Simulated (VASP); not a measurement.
# CaZn (Pm-3m) in VASP: a series of runs

Runs on CaZn. Level: r2SCAN. Tasks: single point, relaxation of cell and atoms.

All numbers are computed with VASP 6.6.1; they aren't measurements. Logs are shortened: lines on timing, memory, paths and dates and some standing lists are left out, and cuts for length are marked.

### 1 The cell of the first run

The structure is cubic, space group Pm-3m (No. 221). Conventional cell: a = 3.653 Å, b = 3.653 Å, c = 3.653 Å, α = 90.00°, β = 90.00°, γ = 90.00°. Within 4.2 Å of Ca (site symmetry m-3m) lie 8 Zn at 3.16 Å and 6 Ca at 3.65 Å. Within 4.2 Å of Zn (site symmetry m-3m) lie 8 Ca at 3.16 Å and 6 Zn at 3.65 Å.

### 2 Single point, r2SCAN

POSCAR reads:

```
CaZn
1.0
    3.6528904219      0.0000000000      0.0000000000
    0.0000000000      3.6528904219      0.0000000000
    0.0000000000      0.0000000000      3.6528904219
Ca Zn
1 1
Direct
    0.0000000000      0.0000000000      0.0000000000
    0.5000000000      0.5000000000      0.5000000000
```

INCAR.step1 reads:

```
SYSTEM = CaZn
PREC = Accurate
ENCUT = 520
ISMEAR = 0
SIGMA = 0.1
LREAL = .False.
LASPH = .True.
NELM = 60
NBANDS = 18
GGA = PE
ALGO = Normal
EDIFF = 1E-4
LWAVE = .True.
LCHARG = .False.
```

INCAR.step2 reads:

```
SYSTEM = CaZn
PREC = Accurate
ENCUT = 520
EDIFF = 1E-6
ISMEAR = 0
SIGMA = 0.1
LREAL = .False.
LASPH = .True.
NELM = 60
ALGO = Normal
ISIF = 2
LWAVE = .False.
LCHARG = .False.
METAGGA = R2SCAN
LMIXTAU = .True.
NBANDS = 18
ISTART = 1
```

KPOINTS reads:

```
regular mesh
0
Gamma
  12 12 12
  0 0 0
```

Potentials or basis: VASP PAW PBE potentials, release 64 (Ca_sv, Zn).

Started as:

```sh
$ cat potpaw_PBE.64/Ca_sv/POTCAR potpaw_PBE.64/Zn/POTCAR > POTCAR
$ cp INCAR.step1 INCAR
$ mpirun -np 1 vasp_std > vasp.out
$ cp INCAR.step2 INCAR
$ mpirun -np 1 vasp_std > vasp.out
```

OUTCAR:

```text
SYSTEM = CaZn
   PREC = Accurate
   ENCUT = 520
   EDIFF = 1E-6
   ISMEAR = 0
   LREAL = .False.
   LASPH = .True.
   NELM = 60
   ISIF = 2
   METAGGA = R2SCAN
   ISTART = 1

 ion  position               nearest neighbor table
   1  0.000  0.000  0.000-
   2  0.500  0.500  0.500-

  LATTYP: Found a simple cubic cell.
 ALAT       =     3.6528904219

  Lattice vectors:

 A1 = (   3.6528904219,   0.0000000000,   0.0000000000)
 A2 = (   0.0000000000,   3.6528904219,   0.0000000000)
 A3 = (   0.0000000000,   0.0000000000,   3.6528904219)

Analysis of symmetry for initial positions (statically):
=====================================================================
 Subroutine PRICEL returns:
 Original cell was already a primitive cell.

 Routine SETGRP: Setting up the symmetry group for a
 simple cubic supercell.

 Subroutine GETGRP returns: Found 48 space group operations
 (whereof 48 operations were pure point group operations)
 out of a pool of 48 trial point group operations.

The static configuration has the point symmetry O_h .

Analysis of symmetry for dynamics (positions and initial velocities):
=====================================================================
 Subroutine PRICEL returns:
 Original cell was already a primitive cell.

 Routine SETGRP: Setting up the symmetry group for a
 simple cubic supercell.

 Subroutine GETGRP returns: Found 48 space group operations
 (whereof 48 operations were pure point group operations)
 out of a pool of 48 trial point group operations.

The dynamic configuration has the point symmetry O_h .

 Subroutine INISYM returns: Found 48 space group operations
 (whereof 48 operations are pure point group operations),
 and found     1 'primitive' translations

----------------------------------------------------------------------------------------

                                     Primitive cell

  volume of cell :      48.7427

  direct lattice vectors                    reciprocal lattice vectors
     3.652890422  0.000000000  0.000000000     0.273755816  0.000000000  0.000000000
     0.000000000  3.652890422  0.000000000     0.000000000  0.273755816  0.000000000
     0.000000000  0.000000000  3.652890422     0.000000000  0.000000000  0.273755816

  length of vectors
     3.652890422  3.652890422  3.652890422     0.273755816  0.273755816  0.273755816

  position of ions in fractional coordinates (direct lattice)
     0.000000000  0.000000000  0.000000000
     0.500000000  0.500000000  0.500000000

  ion indices of the primitive-cell ions
   primitive index   ion index
                 1           1
                 2           2

----------------------------------------------------------------------------------------

 KPOINTS: regular mesh

Automatic generation of k-mesh.
 Grid dimensions read from file:
 generate k-points for:   12   12   12

 Generating k-lattice:

  Cartesian coordinates                     Fractional coordinates (reciprocal lattice)
     0.022812985  0.000000000  0.000000000     0.083333333  0.000000000  0.000000000
     0.000000000  0.022812985  0.000000000     0.000000000  0.083333333  0.000000000
     0.000000000  0.000000000  0.022812985     0.000000000  0.000000000  0.083333333

  Length of vectors
     0.022812985  0.022812985  0.022812985

  Shift w.r.t. Gamma in fractional coordinates (k-lattice)
     0.000000000  0.000000000  0.000000000

 Subroutine IBZKPT returns following result:
 ===========================================

 Found     84 irreducible k-points:

 Following reciprocal coordinates:
            Coordinates               Weight
  0.000000  0.000000  0.000000      1.000000
  0.083333  0.000000  0.000000      6.000000
  0.166667  0.000000  0.000000      6.000000
  0.250000  0.000000  0.000000      6.000000
  0.333333  0.000000  0.000000      6.000000
  0.416667  0.000000  0.000000      6.000000
[... 16 lines left out ...]
  0.333333  0.333333  0.000000     12.000000
  0.416667  0.333333  0.000000     24.000000
 [... further k-points ...]
   k-points           NKPTS =     84   k-points in BZ     NKDIM =     84   number of bands    NBANDS=     18
   number of dos      NEDOS =    301   number of ions     NIONS =      2
   total plane-waves  NPLWV =  21952
   dimension x,y,z NGX =    28 NGY =   28 NGZ =   28
   dimension x,y,z NGXF=    56 NGYF=   56 NGZF=   56
   ions per type =               1   1
   NGX,Y,Z   is equivalent  to a cutoff of  12.74, 12.74, 12.74 a.u.
   NGXF,Y,Z  is equivalent  to a cutoff of  25.49, 25.49, 25.49 a.u.
 SYSTEM =  CaZn
   PREC   = accura    normal or accurate (medium, high low for compatibility)
   ISTART =      1    job   : 0-new  1-cont  2-samecut
   ICHARG =      0    charge: 1-file 2-atom 10-const
   ISPIN  =      1    spin polarized calculation?
   LNONCOLLINEAR =      F non collinear calculations
   LSORBIT =      F    spin-orbit coupling
   LASPH  =      T    aspherical Exc in radial PAW
[... 21 lines left out ...]
     AMIX     =   0.40;   BMIX     =  1.00
     AMIX_MAG =   1.60;   BMIX_MAG =  1.00
  volume/ion in A,a.u.               =      24.37       164.47
  Fermi-wavevector in a.u.,A,eV,Ry     =   1.255777  2.373074 21.456048  1.576975
  Thomas-Fermi vector in A             =   2.389517
   LORBIT       =      0    0 simple, 1 ext, 2 COOP (PROOUT), +10 PAW based schemes
   METAGGA = R2SCAN    functional components
   LHFCALC =     F    Hartree Fock is set to
   AEXX    =    0.0000 exact exchange contribution
   IVDW    =     0    specifies the selected vdW correction
   LEPSILON=     F    determine dielectric tensor
   LRPA    =     F    only Hartree local field effects (RPA)
 non-spin polarized calculation
 Gauss-broadening in eV      SIGMA  =   0.10
  energy-cutoff  :      520.00
  volume of cell :       48.74
 maximum number of plane-waves:      1357
 NGX is ok and might be reduce to    28
   NGX = 13   NGY = 13   NGZ = 13

 number of electron      21.9999980 magnetization

 Free energy of the ion-electron system (eV)
  ---------------------------------------------------
  ext. energy  EPLUGINS =         0.00000000
  ---------------------------------------------------
  free energy    TOTEN  =       -16.39013076 eV

  energy without entropy =      -16.38384927  energy(sigma->0) =      -16.38699002

 E-fermi :   2.5464     XC(G=0): -10.1536

 val. band max:        2.5416000411   @ k =   0.2500   0.0833   0.0000
 cond. band min:       2.5637325722   @ k =   0.3333   0.3333   0.1667
 fundamental gap:      0.0221325311
 Fermi energy:         2.5464328853

 k-point     1 :       0.0000    0.0000    0.0000
  band No.  band energies     occupation
      1     -40.3017      2.00000
      2     -20.3793      2.00000
      3     -20.3793      2.00000
      4     -20.3793      2.00000
      5      -4.8100      2.00000
      6      -4.8100      2.00000
[... 10 lines left out ...]
     17       7.6441      0.00000
     18       7.6441      0.00000

 k-point     2 :       0.0833    0.0000    0.0000
  band No.  band energies     occupation
      1     -40.3009      2.00000
      2     -20.3907      2.00000
      3     -20.3783      2.00000
      4     -20.3783      2.00000
      5      -4.8077      2.00000
      6      -4.8005      2.00000
[... 10 lines left out ...]
     17       8.1848      0.00000
     18       8.1848      0.00000

 k-point     3 :       0.1667    0.0000    0.0000
  band No.  band energies     occupation
      1     -40.2987      2.00000
      2     -20.4219      2.00000
      3     -20.3755      2.00000
      4     -20.3755      2.00000
      5      -4.8014      2.00000
      6      -4.7768      2.00000
[... 10 lines left out ...]
     17       8.9264      0.00000
     18       8.9264      0.00000

 k-point     4 :       0.2500    0.0000    0.0000
  band No.  band energies     occupation
      1     -40.2957      2.00000
      2     -20.4642      2.00000
      3     -20.3718      2.00000
      4     -20.3718      2.00000
      5      -4.7927      2.00000
      6      -4.7470      2.00000
[... 375 lines left out ...]
      4     -20.3565      2.00000
      5      -4.7538      2.00000
      6      -4.7472      2.00000
[... 10 lines left out ...]
     17       9.5121      0.00000
     18      10.4164      0.00000

 k-point    23 :       0.3333    0.3333    0.0000
  band No.  band energies     occupation
      1     -40.2839      2.00000
      2     -20.4902      2.00000
      3     -20.4847      2.00000
      4     -20.3564      2.00000
      5      -4.7554      2.00000
      6      -4.7535      2.00000
[... 10 lines left out ...]
     17       8.7820      0.00000
     18      10.7390      0.00000

 k-point    24 :       0.4167    0.3333    0.0000
  band No.  band energies     occupation
      1     -40.2817      2.00000
      2     -20.5162      2.00000
      3     -20.4828      2.00000
      4     -20.3536      2.00000
      5      -4.7713      2.00000
      6      -4.7525      2.00000
[... 10 lines left out ...]
     17       8.9644      0.00000
     18      10.1772      0.00000

 [... further k-points ...]

------------------------ aborting loop because EDIFF is reached ----------------------------------------

  FORCE on cell =-STRESS in cart. coord.  units (eV):
  Direction    XX          YY          ZZ          XY          YZ          ZX
  --------------------------------------------------------------------------------------
  -------------------------------------------------------------------------------------
  Total        0.0551778      0.0551778      0.0551778      0.0000000     -0.0000000     -0.0000000
  in kB        1.8136995      1.8136995      1.8136995      0.0000000     -0.0000000     -0.0000000
  external PRESSURE =       1.8136995 kB  Pullay stress =       0.0000000 kB

 VOLUME and BASIS-vectors are now :
 -----------------------------------------------------------------------------
  energy-cutoff  :      520.00
  volume of cell :       48.74
      direct lattice vectors                 reciprocal lattice vectors
     3.652890422  0.000000000  0.000000000     0.273755816  0.000000000  0.000000000
     0.000000000  3.652890422  0.000000000     0.000000000  0.273755816  0.000000000
     0.000000000  0.000000000  3.652890422     0.000000000  0.000000000  0.273755816

 POSITION                                       TOTAL-FORCE (eV/Angst)
 -----------------------------------------------------------------------------------
      0.00000      0.00000      0.00000         0.000000      0.000000      0.000000
      1.82645      1.82645      1.82645         0.000000      0.000000      0.000000
 -----------------------------------------------------------------------------------
    total drift:                                0.000000      0.000000      0.000000

  FREE ENERGIE OF THE ION-ELECTRON SYSTEM (eV)
  ---------------------------------------------------
  free  energy   TOTEN  =       -16.3901307600 eV

  energy  without entropy=      -16.3838492700  energy(sigma->0) =      -16.38699002
```

Wall time 89 s (1 thread of Intel Xeon 6975P-C (Granite Rapids), shared host); peak memory 0.22 GiB.

What came out:

| Property | Result |
| --- | --- |
| Free energy | -16.3901 eV |
| Pressure | 0.2 GPa |
| Band gap on the k mesh | zero (bands 11 and 12 overlap by 2.50 eV) |

Caveat: the PAW data sets were made with another functional, which shifts forces and pressure a little.

### 3 Single point, r2SCAN (25.10 Å³/atom)

This run uses another cell than the first one, of 25.10 Å³/atom.

POSCAR reads:

```
CaZn
1.0
    3.6890600061      0.0000000000      0.0000000000
    0.0000000000      3.6890600061      0.0000000000
    0.0000000000      0.0000000000      3.6890600061
Ca Zn
1 1
Direct
    0.0000000000      0.0000000000      0.0000000000
    0.5000000000      0.5000000000      0.5000000000
```

INCAR.step1 reads:

```
SYSTEM = CaZn
ALGO = Normal
EDIFF = 1E-4
ENCUT = 520
GGA = PE
ISMEAR = 0
LASPH = .TRUE.
LCHARG = .FALSE.
LREAL = .FALSE.
LWAVE = .TRUE.
NBANDS = 18
NELM = 100
PREC = Accurate
SIGMA = 0.1
```

INCAR.step2 reads:

```
SYSTEM = CaZn
ALGO = Normal
EDIFF = 1E-7
ENCUT = 520
ISIF = 2
ISMEAR = 0
ISTART = 1
LASPH = .TRUE.
LCHARG = .TRUE.
LELF = .TRUE.
LMIXTAU = .TRUE.
LREAL = .FALSE.
LVHAR = .TRUE.
LWAVE = .FALSE.
METAGGA = R2SCAN
NBANDS = 18
NELM = 100
PREC = Accurate
SIGMA = 0.1
```

KPOINTS reads:

```
k-points
0
G
  12 12 12
  0 0 0
```

Potentials or basis: VASP PAW PBE potentials, release 64 (Ca_sv, Zn).

Started as:

```sh
$ cat potpaw_PBE.64/Ca_sv/POTCAR potpaw_PBE.64/Zn/POTCAR > POTCAR
$ cp INCAR.step1 INCAR
$ mpirun -np 1 vasp_std > vasp.out
$ cp INCAR.step2 INCAR
$ mpirun -np 1 vasp_std > vasp.out
```

Wall time 98 s (1 thread of Intel Xeon 6975P-C (Granite Rapids), shared host); peak memory 0.22 GiB.

Results (log left out):

```yaml
Free_energy: -16.3871 eV
Pressure: -0.9 GPa
Band_gap_on_the_k_mesh: zero (bands 11 and 12 overlap by 2.44 eV)
```

Levels at points of the mesh, in eV from the Fermi level:
```
           k point  band 9  band 10  band 11  band 12  band 13  band 14
(0.00, 0.00, 0.00)   -7.16    -6.75     1.75     1.75     4.65     4.65
(0.50, 0.00, 0.00)   -7.15    -4.37    -2.68     2.35     2.70     2.70
(0.50, 0.50, 0.00)   -7.08    -3.35    -0.38    -0.38     1.55     3.96
(0.50, 0.50, 0.50)   -7.07    -0.69    -0.69    -0.69    -0.53     4.89
```

Caveat: the PAW data sets were made with another functional, which shifts forces and pressure a little.

### 4 Single point, r2SCAN (25.83 Å³/atom)

This run uses another cell than the first one, of 25.83 Å³/atom.

POSCAR reads:

```
CaZn
1.0
    3.7245339131      0.0000000000      0.0000000000
    0.0000000000      3.7245339131      0.0000000000
    0.0000000000      0.0000000000      3.7245339131
Ca Zn
1 1
Direct
    0.0000000000      0.0000000000      0.0000000000
    0.5000000000      0.5000000000      0.5000000000
```

INCAR.step1 reads:

```
PREC     = Accurate       # precision mode
ENCUT    = 520            # plane-wave cutoff, eV
ISMEAR   = 0              # smearing method
SIGMA    = 0.1            # smearing width, eV
LREAL    = F              # projectors in reciprocal space
LASPH    = T              # aspherical terms in the spheres
NELM     = 100            # most SCF steps
NBANDS   = 18             # bands
GGA      = PE             # functional
ALGO     = Normal         # electronic algorithm
EDIFF    = 1E-4           # SCF threshold, eV
LWAVE    = T              # write WAVECAR
LCHARG   = F              # write CHGCAR
```

INCAR.step2 reads:

```
PREC     = Accurate       # precision mode
ENCUT    = 520            # plane-wave cutoff, eV
EDIFF    = 1E-6           # SCF threshold, eV
ISMEAR   = 0              # smearing method
SIGMA    = 0.1            # smearing width, eV
LREAL    = F              # projectors in reciprocal space
LASPH    = T              # aspherical terms in the spheres
NELM     = 100            # most SCF steps
ALGO     = Normal         # electronic algorithm
ISIF     = 2              # what is computed and relaxed
LWAVE    = F              # write WAVECAR
LCHARG   = F              # write CHGCAR
METAGGA  = R2SCAN         # meta-GGA
LMIXTAU  = T            
NBANDS   = 18             # bands
ISTART   = 1
```

KPOINTS reads:

```
Automatic mesh
0
Gamma
  12 12 12
```

Started as:

```sh
$ cat potpaw_PBE.64/Ca_sv/POTCAR potpaw_PBE.64/Zn/POTCAR > POTCAR
$ cp INCAR.step1 INCAR
$ mpirun -np 1 vasp_std > vasp.out
$ cp INCAR.step2 INCAR
$ mpirun -np 1 vasp_std > vasp.out
```

It took 90 s on 1 thread of Intel Xeon 6975P-C (Granite Rapids), shared host; peak memory 0.22 GiB.

Results (log left out):

```yaml
Free_energy: -16.3755 eV
Pressure: -1.7 GPa
Band_gap_on_the_k_mesh: zero (bands 11 and 12 overlap by 2.38 eV)
```

Levels at points of the mesh, in eV from the Fermi level:
| k point | band 7 | band 8 | band 9 | band 10 | band 11 | band 12 | band 13 | band 14 | band 15 | band 16 |
| --- | --- | --- | --- | --- | --- | --- | --- | --- | --- | --- |
| (0.00, 0.00, 0.00) | -7.15 | -7.15 | -7.15 | -6.66 | 1.74 | 1.74 | 4.54 | 4.54 | 4.54 | 4.89 |
| (0.50, 0.00, 0.00) | -7.18 | -7.18 | -7.14 | -4.36 | -2.65 | 2.33 | 2.67 | 2.67 | 4.98 | 5.64 |
| (0.50, 0.50, 0.00) | -7.20 | -7.20 | -7.06 | -3.32 | -0.39 | -0.39 | 1.50 | 3.89 | 3.89 | 5.63 |
| (0.50, 0.50, 0.50) | -7.25 | -7.06 | -7.06 | -0.65 | -0.65 | -0.65 | -0.61 | 4.74 | 4.74 | 4.74 |

Caveat: the PAW data sets were made with another functional, which shifts forces and pressure a little.

### 5 Relaxation of cell and atoms, r2SCAN

This run uses another cell than the first one, of 24.29 Å³/atom.

POSCAR reads:

```
CaZn
1.0
    3.6486837200      0.0000000000      0.0000000000
    0.0000000000      3.6486837200      0.0000000000
    0.0000000000      0.0000000000      3.6486837200
Ca Zn
1 1
Direct
    0.0000000000      0.0000000000      0.0000000000
    0.5000000000      0.5000000000      0.5000000000
```

INCAR.step1 reads:

```
ALGO = Normal
EDIFF = 1E-4
ENCUT = 600
GGA = PE
ISMEAR = 0
LASPH = T
LCHARG = F
LREAL = F
LWAVE = T
NELM = 100
PREC = Accurate
SIGMA = 0.1
```

INCAR.step2 reads:

```
ALGO = Normal
EDIFF = 1E-6
EDIFFG = -0.005
ENCUT = 600
IBRION = 2
ISIF = 3
ISMEAR = 0
ISTART = 1
LASPH = T
LCHARG = F
LMIXTAU = T
LREAL = F
LWAVE = F
METAGGA = R2SCAN
NELM = 100
NSW = 100
PREC = Accurate
SIGMA = 0.1
```

KPOINTS reads:

```
k-points
0
Gamma
  12 12 12
```

Started as:

```sh
$ cat potpaw_PBE.64/Ca_sv/POTCAR potpaw_PBE.64/Zn/POTCAR > POTCAR
$ cp INCAR.step1 INCAR
$ mpirun -np 1 vasp_std > vasp.out
$ cp INCAR.step2 INCAR
$ mpirun -np 1 vasp_std > vasp.out
```

Wall time 4.3 min (1 thread of Intel Xeon 6975P-C (Granite Rapids), shared host); peak memory 0.24 GiB.

The run converged. Its results:

| Quantity | Value |
| --- | --- |
| Free energy | -16.3922 eV |
| Relaxed volume | 24.46 Å³/atom |
| Relaxed cell | a = 3.657 Å, b = 3.657 Å, c = 3.657 Å, α = 90.00°, β = 90.00°, γ = 90.00° |
| Space group after relaxing (to 0.1 Å) | Pm-3m (No. 221) |
| Energy gained by relaxing | 0.1 meV/atom |
| Ionic steps | 3 |
| Pressure after relaxing | 0.0 GPa |
| Band gap on the k mesh | zero (bands 11 and 12 overlap by 2.50 eV) |

The path:
```csv
step,energy change (eV),largest force (eV/Å),pressure (GPa),volume (Å³)
1,0.0000,0.0000,0.27,48.57
2,-0.0002,0.0000,0.04,48.86
3,-0.0002,0.0000,0.02,48.91
```

Final structure:
```
CELL_PARAMETERS angstrom
3.65707 0.00000 0.00000
0.00000 3.65707 0.00000
0.00000 0.00000 3.65707
ATOMIC_POSITIONS crystal
Ca 0.00000 0.00000 0.00000
Zn 0.50000 0.50000 0.50000
```

Levels at points of the mesh, in eV from the Fermi level:
| k point | band 9 | band 10 | band 11 | band 12 | band 13 | band 14 |
| --- | --- | --- | --- | --- | --- | --- |
| (0.00, 0.00, 0.00) | -7.19 | -6.83 | 1.76 | 1.76 | 4.75 | 4.75 |
| (0.50, 0.00, 0.00) | -7.17 | -4.39 | -2.72 | 2.37 | 2.74 | 2.74 |
| (0.50, 0.50, 0.00) | -7.09 | -3.37 | -0.37 | -0.37 | 1.59 | 4.03 |
| (0.50, 0.50, 0.50) | -7.09 | -0.74 | -0.74 | -0.74 | -0.45 | 5.04 |

Caveat: the PAW data sets were made with another functional, which shifts forces and pressure a little.

### 6 Summary

```csv
task,cell,cutoff (eV),gap on the mesh (eV),pressure (GPa)
single point,"a = 3.653 Å, 2 atoms",520,none,0.2
single point,"a = 3.689 Å, 2 atoms",520,none,-0.9
single point,"a = 3.725 Å, 2 atoms",520,none,-1.7
relaxation of cell and atoms,"relaxed from a = 3.649 Å, 2 atoms",600,none,0.0
```

Alike in all rows: level r2SCAN; potentials or basis VASP PAW PBE potentials, release 64 (Ca_sv, Zn); no spin polarisation; k mesh 12 × 12 × 12; smearing gaussian 0.1 eV.

Caveats: the PAW data sets were made with another functional, which shifts forces and pressure a little.

Absolute energies hang on the potentials; compare differences alone.
